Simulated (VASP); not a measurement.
# GePbO3 (Pm-3m) in VASP: settings compared

GePbO3 is run at these levels: LDA, PBEsol, PBEsol+D3(BJ); tasks: relaxation of cell and atoms.

Everything below comes from runs of VASP 6.6.1. Logs are shortened: lines on timing, memory, paths and dates and some standing lists are left out, and cuts for length are marked.

## 1. The cell of the first run

The structure is cubic, space group Pm-3m (No. 221). The conventional cell has a = 3.888 Å, b = 3.888 Å, c = 3.888 Å, α = 90.00°, β = 90.00°, γ = 90.00°. Ge (site symmetry m-3m) has 6 O at 1.94 Å within 2.6 Å. Pb (site symmetry m-3m) has 12 O at 2.75 Å and 8 Ge at 3.37 Å within 3.6 Å. Within 2.6 Å of O (site symmetry 4/mmm) lie 2 Ge at 1.94 Å.

## 2. Relaxation of cell and atoms, LDA

Input file INCAR:

```
SYSTEM = GePbO3
ALGO = Normal
EDIFF = 1E-6
EDIFFG = -0.01
ENCUT = 600
GGA = CA
IBRION = 2
ISIF = 3
ISMEAR = -1
LASPH = .TRUE.
LCHARG = .FALSE.
LREAL = .FALSE.
LWAVE = .FALSE.
NELM = 100
NSW = 80
PREC = Accurate
SIGMA = 0.1
```

Input file KPOINTS:

```
k-points
0
G
  6 6 6
  0 0 0
```

Input file POSCAR:

```
GePbO3
1.0
    3.8884400000      0.0000000000      0.0000000000
    0.0000000000      3.8884400000      0.0000000000
    0.0000000000      0.0000000000      3.8884400000
Ge Pb O
1 1 3
Direct
    0.5000000000      0.5000000000      0.5000000000
    0.0000000000      0.0000000000      0.0000000000
    0.0000000000      0.5000000000      0.5000000000
    0.5000000000      0.5000000000      0.0000000000
    0.5000000000      0.0000000000      0.5000000000
```

Potentials or basis: VASP PAW LDA potentials, release 64 (Ge_d, Pb_d, O).

Started as:

```console
$ cat potpaw_LDA.64/Ge_d/POTCAR potpaw_LDA.64/Pb_d/POTCAR potpaw_LDA.64/O/POTCAR > POTCAR
$ mpirun -np 1 vasp_std > vasp.out
```

OUTCAR:

```text
SYSTEM = GePbO3
   EDIFF = 1E-6
   EDIFFG = -0.01
   ENCUT = 600
   GGA = CA
   IBRION = 2
   ISIF = 3
   ISMEAR = -1
   LASPH = .TRUE.
   LREAL = .FALSE.
   NELM = 100
   NSW = 80
   PREC = Accurate

 ion  position               nearest neighbor table
   1  0.500  0.500  0.500-   3 1.94   4 1.94   5 1.94   4 1.94   5 1.94   3 1.94   2 3.37   2 3.37
                             2 3.37   2 3.37   2 3.37   2 3.37   2 3.37   2 3.37
   2  0.000  0.000  0.000-   3 2.75   4 2.75   5 2.75   3 2.75   5 2.75   3 2.75   4 2.75   3 2.75
                             4 2.75   5 2.75   5 2.75   4 2.75   1 3.37   1 3.37   1 3.37   1 3.37
   3  0.000  0.500  0.500-   1 1.94   1 1.94   2 2.75   2 2.75   2 2.75   2 2.75
   4  0.500  0.500  0.000-   1 1.94   1 1.94   2 2.75   2 2.75   2 2.75   2 2.75
   5  0.500  0.000  0.500-   1 1.94   1 1.94   2 2.75   2 2.75   2 2.75   2 2.75

  LATTYP: Found a simple cubic cell.
 ALAT       =     3.8884400000

  Lattice vectors:

 A1 = (   3.8884400000,   0.0000000000,   0.0000000000)
 A2 = (   0.0000000000,   3.8884400000,   0.0000000000)
 A3 = (   0.0000000000,   0.0000000000,   3.8884400000)

Analysis of symmetry for initial positions (statically):
=====================================================================
 Subroutine PRICEL returns:
 Original cell was already a primitive cell.

 Routine SETGRP: Setting up the symmetry group for a
 simple cubic supercell.

 Subroutine GETGRP returns: Found 48 space group operations
 (whereof 48 operations were pure point group operations)
 out of a pool of 48 trial point group operations.

The static configuration has the point symmetry O_h .

Analysis of symmetry for dynamics (positions and initial velocities):
=====================================================================
 Subroutine PRICEL returns:
 Original cell was already a primitive cell.

 Routine SETGRP: Setting up the symmetry group for a
 simple cubic supercell.

 Subroutine GETGRP returns: Found 48 space group operations
 (whereof 48 operations were pure point group operations)
 out of a pool of 48 trial point group operations.

The dynamic configuration has the point symmetry O_h .

 Subroutine INISYM returns: Found 48 space group operations
 (whereof 48 operations are pure point group operations),
 and found     1 'primitive' translations

----------------------------------------------------------------------------------------

                                     Primitive cell

  volume of cell :      58.7931

  direct lattice vectors                    reciprocal lattice vectors
     3.888440000  0.000000000  0.000000000     0.257172542  0.000000000  0.000000000
     0.000000000  3.888440000  0.000000000     0.000000000  0.257172542  0.000000000
     0.000000000  0.000000000  3.888440000     0.000000000  0.000000000  0.257172542

  length of vectors
     3.888440000  3.888440000  3.888440000     0.257172542  0.257172542  0.257172542

  position of ions in fractional coordinates (direct lattice)
     0.500000000  0.500000000  0.500000000
     0.000000000  0.000000000  0.000000000
     0.000000000  0.500000000  0.500000000
     0.500000000  0.500000000  0.000000000
     0.500000000  0.000000000  0.500000000

  ion indices of the primitive-cell ions
   primitive index   ion index
                 1           1
                 2           2
                 3           3
                 4           4
                 5           5

----------------------------------------------------------------------------------------

 KPOINTS: k-points

Automatic generation of k-mesh.
 Grid dimensions read from file:
 generate k-points for:    6    6    6

 Generating k-lattice:

  Cartesian coordinates                     Fractional coordinates (reciprocal lattice)
     0.042862090  0.000000000  0.000000000     0.166666667  0.000000000  0.000000000
     0.000000000  0.042862090  0.000000000     0.000000000  0.166666667  0.000000000
     0.000000000  0.000000000  0.042862090     0.000000000  0.000000000  0.166666667

  Length of vectors
     0.042862090  0.042862090  0.042862090

  Shift w.r.t. Gamma in fractional coordinates (k-lattice)
     0.000000000  0.000000000  0.000000000

 Subroutine IBZKPT returns following result:
 ===========================================

 Found     20 irreducible k-points:

 Following reciprocal coordinates:
            Coordinates               Weight
  0.000000  0.000000  0.000000      1.000000
  0.166667  0.000000  0.000000      6.000000
  0.333333  0.000000  0.000000      6.000000
  0.500000  0.000000  0.000000      3.000000
  0.166667  0.166667  0.000000     12.000000
  0.333333  0.166667  0.000000     24.000000
[... 12 lines left out ...]
  0.500000  0.500000  0.333333      6.000000
  0.500000  0.500000  0.500000      1.000000
   k-points           NKPTS =     20   k-points in BZ     NKDIM =     20   number of bands    NBANDS=     27
   number of dos      NEDOS =    301   number of ions     NIONS =      5
   total plane-waves  NPLWV =  32768
   dimension x,y,z NGX =    32 NGY =   32 NGZ =   32
   dimension x,y,z NGXF=    64 NGYF=   64 NGZF=   64
   ions per type =               1   1   3
   NGX,Y,Z   is equivalent  to a cutoff of  13.68, 13.68, 13.68 a.u.
   NGXF,Y,Z  is equivalent  to a cutoff of  27.36, 27.36, 27.36 a.u.
 SYSTEM =  GePbO3
   PREC   = accura    normal or accurate (medium, high low for compatibility)
   ISTART =      0    job   : 0-new  1-cont  2-samecut
   ICHARG =      2    charge: 1-file 2-atom 10-const
   ISPIN  =      1    spin polarized calculation?
   LNONCOLLINEAR =      F non collinear calculations
   LSORBIT =      F    spin-orbit coupling
   LASPH  =      T    aspherical Exc in radial PAW
   ENCUT  =  600.0 eV  44.10 Ry    6.64 a.u.   7.77  7.77  7.77*2*pi/ulx,y,z
   NELM   =    100;   NELMIN=  2; NELMDL= -5     # of ELM steps
   EDIFF  = 0.1E-05   stopping-criterion for ELM
   LREAL  =      F    real-space projection
   EDIFFG = -.1E-01   stopping-criterion for IOM
   NSW    =     80    number of steps for IOM
   IBRION =      2    ionic relax: 0-MD 1-quasi-New 2-CG
   NFREE  =      1    steps in history (QN), initial steepest desc. (CG)
   ISIF   =      3    stress and relaxation
   ISYM   =      2    0-nonsym 1-usesym 2-fastsym
   POTIM  = 0.5000    time-step for ionic-motion
   TEBEG  =    0.0;   TEEND  =   0.0 temperature during run
   PSTRESS=    0.0 pullay stress
   NELECT =      46.0000    total number of electrons
   NUPDOWN=      -1.0000    fix difference up-down
   EMIN   =  10.00;   EMAX   =-10.00  energy-range for DOS
   EFERMI =   0.00;   METHOD = LEGACY
   ISMEAR =    -1;   SIGMA  =   0.10  broadening in eV -4-tet -1-fermi 0-gaus
   EFERMI_NEDOS =   21; number of points for ismear=-14 and -15
   IALGO  =     38    algorithm
   IMIX   =      4    mixing-type and parameters
     AMIX     =   0.40;   BMIX     =  1.00
     AMIX_MAG =   1.60;   BMIX_MAG =  1.00
  volume/ion in A,a.u.               =      11.76        79.35
  Fermi-wavevector in a.u.,A,eV,Ry     =   1.508523  2.850696 30.961999  2.275643
  Thomas-Fermi vector in A             =   2.618966
   LORBIT       =      0    0 simple, 1 ext, 2 COOP (PROOUT), +10 PAW based schemes
   GGA     = CA    functional components
   LHFCALC =     F    Hartree Fock is set to
   AEXX    =    0.0000 exact exchange contribution
   IVDW    =     0    specifies the selected vdW correction
   LEPSILON=     F    determine dielectric tensor
   LRPA    =     F    only Hartree local field effects (RPA)
 conjugate gradient relaxation of ions
 non-spin polarized calculation
  energy-cutoff  :      600.00
  volume of cell :       58.79
 maximum number of plane-waves:      1984
 NGX is ok and might be reduce to    32
   NGX = 15   NGY = 15   NGZ = 15

--------------------------------------- Ionic step        1  -------------------------------------------

 number of electron      45.9999997 magnetization

 Free energy of the ion-electron system (eV)
  ---------------------------------------------------
  ext. energy  EPLUGINS =         0.00000000
  ---------------------------------------------------
  free energy    TOTEN  =       -33.65253713 eV

  energy without entropy =      -33.64709058  energy(sigma->0) =      -33.64981385

------------------------ aborting loop because EDIFF is reached ----------------------------------------

  FORCE on cell =-STRESS in cart. coord.  units (eV):
  Direction    XX          YY          ZZ          XY          YZ          ZX
  --------------------------------------------------------------------------------------
  -------------------------------------------------------------------------------------
  Total       -3.8874964     -3.8874964     -3.8874964      0.0000000      0.0000000     -0.0000000
  in kB     -105.9386352   -105.9386352   -105.9386352      0.0000000      0.0000000     -0.0000000
  external PRESSURE =    -105.9386352 kB  Pullay stress =       0.0000000 kB
[... 63 lines left out ...]
  energy  without entropy=      -33.6777760667  energy(sigma->0) =      -33.67926782

--------------------------------------- Ionic step        3  -------------------------------------------

 number of electron      46.0000009 magnetization

 Free energy of the ion-electron system (eV)
  ---------------------------------------------------
  ext. energy  EPLUGINS =         0.00000000
  ---------------------------------------------------
  free energy    TOTEN  =       -33.77803067 eV

  energy without entropy =      -33.77404038  energy(sigma->0) =      -33.77603553

 E-fermi :   7.3352     XC(G=0): -12.7216

 val. band max:        7.1316951499   @ k =   0.5000   0.0000   0.0000
 cond. band min:       8.1497250379   @ k =   0.1667   0.0000   0.0000
 fundamental gap:      1.0180298880
 Fermi energy:         7.3351856559

 k-point     1 :       0.0000    0.0000    0.0000
  band No.  band energies     occupation
      1     -17.6359      2.00000
      2     -17.6359      2.00000
      3     -17.3483      2.00000
      4     -17.3483      2.00000
      5     -17.3483      2.00000
      6     -12.8220      2.00000
[... 621 lines left out ...]
  FREE ENERGIE OF THE ION-ELECTRON SYSTEM (eV)
  ---------------------------------------------------
  free  energy   TOTEN  =       -33.7780306673 eV

  energy  without entropy=      -33.7740403836  energy(sigma->0) =      -33.77603553

 reached required accuracy - stopping structural energy minimisation
```

Wall time 58 s (1 thread of AMD EPYC 7R13 (Zen 3), shared host); peak memory 0.15 GiB.

Results:

- Free energy: -33.7780 eV
- Relaxed volume: 11.05 Å³/atom
- Relaxed cell: a = 3.809 Å, b = 3.809 Å, c = 3.809 Å, α = 90.00°, β = 90.00°, γ = 90.00°
- Space group after relaxing (to 0.1 Å): Pm-3m (No. 221)
- Energy gained by relaxing: 25.1 meV/atom
- Ionic steps: 3
- Pressure after relaxing: -0.1 GPa
- Band gap on the k mesh: zero (bands 23 and 24 overlap by 0.20 eV)

The path:
```tsv
step	energy change (eV)	largest force (eV/Å)	pressure (GPa)	volume (Å³)
1	0.0000	0.0000	-10.59	58.79
2	-0.0282	0.0000	11.63	52.42
3	-0.1255	0.0000	-0.11	55.25
```

Final structure:
```cif
data_structure
_symmetry_space_group_name_H-M 'P 1'
_symmetry_Int_Tables_number 1
_cell_length_a 3.8088
_cell_length_b 3.8088
_cell_length_c 3.8088
_cell_angle_alpha 90.000
_cell_angle_beta 90.000
_cell_angle_gamma 90.000
_cell_volume 55.25
loop_
_atom_site_label
_atom_site_type_symbol
_atom_site_fract_x
_atom_site_fract_y
_atom_site_fract_z
_atom_site_occupancy
Ge1 Ge 0.50000 0.50000 0.50000 1
Pb1 Pb 0.00000 0.00000 0.00000 1
O1 O 0.00000 0.50000 0.50000 1
O2 O 0.50000 0.50000 0.00000 1
O3 O 0.50000 0.00000 0.50000 1
```

Caveat: spin-orbit coupling is left out, which moves the levels of the heavy elements.

## 3. Relaxation of cell and atoms, PBEsol

Input file INCAR:

```
ALGO = Normal ; EDIFF = 1E-6
EDIFFG = -0.01 ; ENCUT = 600
GGA = PS ; IBRION = 2
ISIF = 3 ; ISMEAR = -1
LASPH = True ; LCHARG = False
LREAL = False ; LWAVE = False
NELM = 60 ; NSW = 80
PREC = Accurate ; SIGMA = 0.1
```

Input file KPOINTS:

```
k-points
0
Gamma
  6 6 6
```

POSCAR is that of step 2.

Potentials or basis: VASP PAW PBE potentials, release 64 (Ge_d, Pb_d, O).

Started as:

```console
$ cat potpaw_PBE.64/Ge_d/POTCAR potpaw_PBE.64/Pb_d/POTCAR potpaw_PBE.64/O/POTCAR > POTCAR
$ mpirun -np 1 vasp_std > vasp.out
```

It took 43 s on 1 thread of Intel Xeon 8481C, shared host; peak memory 0.21 GiB.

The run converged. Its results:

```
Free energy                           : -31.6083 eV
Relaxed volume                        : 11.34 Å³/atom
Relaxed cell                          : a = 3.842 Å, b = 3.842 Å, c = 3.842 Å, α = 90.00°, β = 90.00°, γ = 90.00°
Space group after relaxing (to 0.1 Å) : Pm-3m (No. 221)
Energy gained by relaxing             : 8.2 meV/atom
Ionic steps                           : 3
Pressure after relaxing               : -0.1 GPa
Band gap on the k mesh                : zero (bands 23 and 24 overlap by 0.38 eV)
```

The path:
```csv
step,energy change (eV),largest force (eV/Å),pressure (GPa),volume (Å³)
1,0.0000,0.0000,-6.04,58.79
2,-0.0149,0.0000,5.47,55.10
3,-0.0412,0.0000,-0.11,56.69
```

Final structure:
```
CELL_PARAMETERS angstrom
3.84152 0.00000 0.00000
0.00000 3.84152 0.00000
0.00000 0.00000 3.84152
ATOMIC_POSITIONS crystal
Ge 0.50000 0.50000 0.50000
Pb 0.00000 0.00000 0.00000
O 0.00000 0.50000 0.50000
O 0.50000 0.50000 0.00000
O 0.50000 0.00000 0.50000
```

Levels at points of the mesh, in eV from the Fermi level:
```csv
k point,band 20,band 21,band 22,band 23,band 24,band 25,band 26,band 27
"(0.00, 0.00, 0.00)",-2.01,-1.84,-1.84,-1.84,-0.59,8.13,8.13,8.13
"(0.50, 0.00, 0.00)",-2.06,-1.56,-1.56,-0.21,2.93,3.96,6.65,6.65
"(0.50, 0.50, 0.00)",-2.27,-2.21,-0.69,-0.50,5.20,5.40,5.40,6.54
"(0.50, 0.50, 0.50)",-2.18,-0.57,-0.57,-0.57,6.55,6.55,6.55,7.14
```

Caveat: the PAW data sets were made with another functional, which shifts forces and pressure a little; spin-orbit coupling is left out, which moves the levels of the heavy elements.

## 4. Relaxation of cell and atoms, PBEsol+D3(BJ)

Input file INCAR:

```
ALGO = Normal
EDIFF = 1E-6
EDIFFG = -0.01
ENCUT = 600
GGA = PS
IBRION = 2
ISIF = 3
ISMEAR = -1
IVDW = 12
LASPH = T
LCHARG = F
LREAL = F
LWAVE = F
NELM = 60
NSW = 80
PREC = Accurate
SIGMA = 0.1
```

KPOINTS is that of step 3.

POSCAR is that of step 3.

Started as:

```console
$ cat potpaw_PBE.64/Ge_d/POTCAR potpaw_PBE.64/Pb_d/POTCAR potpaw_PBE.64/O/POTCAR > POTCAR
$ mpirun -np 1 vasp_std > vasp.out
```

Wall time 65 s (1 thread of Intel Xeon 8481C, shared host); peak memory 0.22 GiB.

Results (log left out):

```yaml
Free_energy: -32.7732 eV
Relaxed_volume: 11.13 Å³/atom
Relaxed_cell: a = 3.818 Å, b = 3.818 Å, c = 3.818 Å, α = 90.00°, β = 90.00°, γ = 90.00°
Space_group_after_relaxing_to_0.1_Å: Pm-3m (No. 221)
Energy_gained_by_relaxing: 19.1 meV/atom
Ionic_steps: 3
Pressure_after_relaxing: -0.1 GPa
Band_gap_on_the_k_mesh: zero (bands 23 and 24 overlap by 0.23 eV)
Dispersion_energy_per_atom: -0.235 eV
```

Step by step:
```csv
step,energy change (eV),largest force (eV/Å),pressure (GPa),volume (Å³)
1,0.0000,0.0000,-9.19,58.79
2,-0.0284,0.0000,9.30,53.24
3,-0.0954,0.0000,-0.08,55.66
```

Final structure:
```cif
data_structure
_symmetry_space_group_name_H-M 'P 1'
_symmetry_Int_Tables_number 1
_cell_length_a 3.8181
_cell_length_b 3.8181
_cell_length_c 3.8181
_cell_angle_alpha 90.000
_cell_angle_beta 90.000
_cell_angle_gamma 90.000
_cell_volume 55.66
loop_
_atom_site_label
_atom_site_type_symbol
_atom_site_fract_x
_atom_site_fract_y
_atom_site_fract_z
_atom_site_occupancy
Ge1 Ge 0.50000 0.50000 0.50000 1
Pb1 Pb 0.00000 0.00000 0.00000 1
O1 O 0.00000 0.50000 0.50000 1
O2 O 0.50000 0.50000 0.00000 1
O3 O 0.50000 0.00000 0.50000 1
```

Levels at points of the mesh, in eV from the Fermi level:
```tsv
k point	band 20	band 21	band 22	band 23	band 24	band 25	band 26	band 27
(0.00, 0.00, 0.00)	-2.10	-1.94	-1.94	-1.94	-0.43	8.24	8.24	8.24
(0.50, 0.00, 0.00)	-2.16	-1.64	-1.64	-0.20	2.92	4.10	6.71	6.71
(0.50, 0.50, 0.00)	-2.37	-2.28	-0.68	-0.57	5.21	5.45	5.45	6.73
(0.50, 0.50, 0.50)	-2.25	-0.64	-0.64	-0.64	6.64	6.64	6.64	7.22
```

Caveat: the PAW data sets were made with another functional, which shifts forces and pressure a little; spin-orbit coupling is left out, which moves the levels of the heavy elements.

## 5. The runs side by side

```tsv
level	potentials or basis	gap on the mesh (eV)	pressure (GPa)	relaxed volume (Å³/atom)
LDA	VASP PAW LDA potentials, release 64 (Ge_d, Pb_d, O)	none	-0.1	11.05
PBEsol	VASP PAW PBE potentials, release 64 (Ge_d, Pb_d, O)	none	-0.1	11.34
PBEsol+D3(BJ)	VASP PAW PBE potentials, release 64 (Ge_d, Pb_d, O)	none	-0.1	11.13
```

Alike in all rows: task relaxation of cell and atoms; no spin polarisation; cell relaxed; k mesh 6 × 6 × 6; cutoff (eV) 600; smearing fermi-dirac 0.1 eV.

Caveats: spin-orbit coupling is left out, which moves the levels of the heavy elements; the PAW data sets were made with another functional, which shifts forces and pressure a little (at least some runs).

Total energies depend on the potentials used, so only differences within one code and one set of settings carry meaning.

The gap in the log of VASP goes by the Fermi energy; the results here count the filled bands.